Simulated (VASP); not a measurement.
## CaGaSnH: single point with PBEsol

CaGaSnH:

```xyz
4
Lattice="4.3852 0.0000 0.0000 -2.1926 3.7977 0.0000 0.0000 0.0000 4.9679" Properties=species:S:1:pos:R:3 pbc="T T T"
Ca    0.0000    2.5318    0.0000
Ga    0.0000    0.0000    3.0622
Sn    2.1926    1.2659    2.2182
H     0.0000    0.0000    4.7891
```

```yaml
Program: VASP 6.6.1
Task: single point
Functional: PBEsol
Potentials_or_basis: VASP PAW PBE potentials, release 64 (Ca_sv, Ga_d, Sn_d, H)
Cutoff: 520 eV
k_mesh: 6 × 6 × 4
Occupations: gaussian, width 0.1 eV
Spin: no spin polarisation
Dipole_correction: no
Further_INCAR_settings: ALGO = Normal; EDIFF = 1e-06; NBANDS = 27
```

| Item | Value |
| --- | --- |
| Pressure | -2.3 GPa |
| Largest force | 0.083 eV/Å |
| Band gap on the k mesh | 0.19 eV, indirect (least direct gap 0.69 eV) |

Forces in eV/Å, atoms in the order of the input:
```
Ca   0.000  0.000 -0.036
Ga   0.000  0.000 -0.033
Sn   0.000  0.000  0.083
H    0.000  0.000 -0.015
```

Levels at points of the mesh, in eV from the valence-band top:
```
           k point  band 17  band 18  band 19  band 20  band 21  band 22
(0.00, 0.00, 0.00)    -2.40    -0.74    -0.74     0.80     2.55     2.55
(0.50, 0.00, 0.00)    -3.46    -1.83    -1.34     0.37     1.06     1.87
(0.00, 0.00, 0.50)    -0.37     0.00     0.00     0.69     1.04     1.04
(0.50, 0.00, 0.50)    -4.87    -2.45    -1.97     0.97     1.97     3.05
```

Wall time 23 s on 1 thread of Intel(R) Xeon(R) 6975P-C (Granite Rapids) (shared host), peak memory 0.25 GiB.

Caveat: the PAW data sets were made with another functional, which shifts forces and pressure a little; spin-orbit coupling is left out, which moves the levels of the heavy elements. A k mesh can miss the band edges.
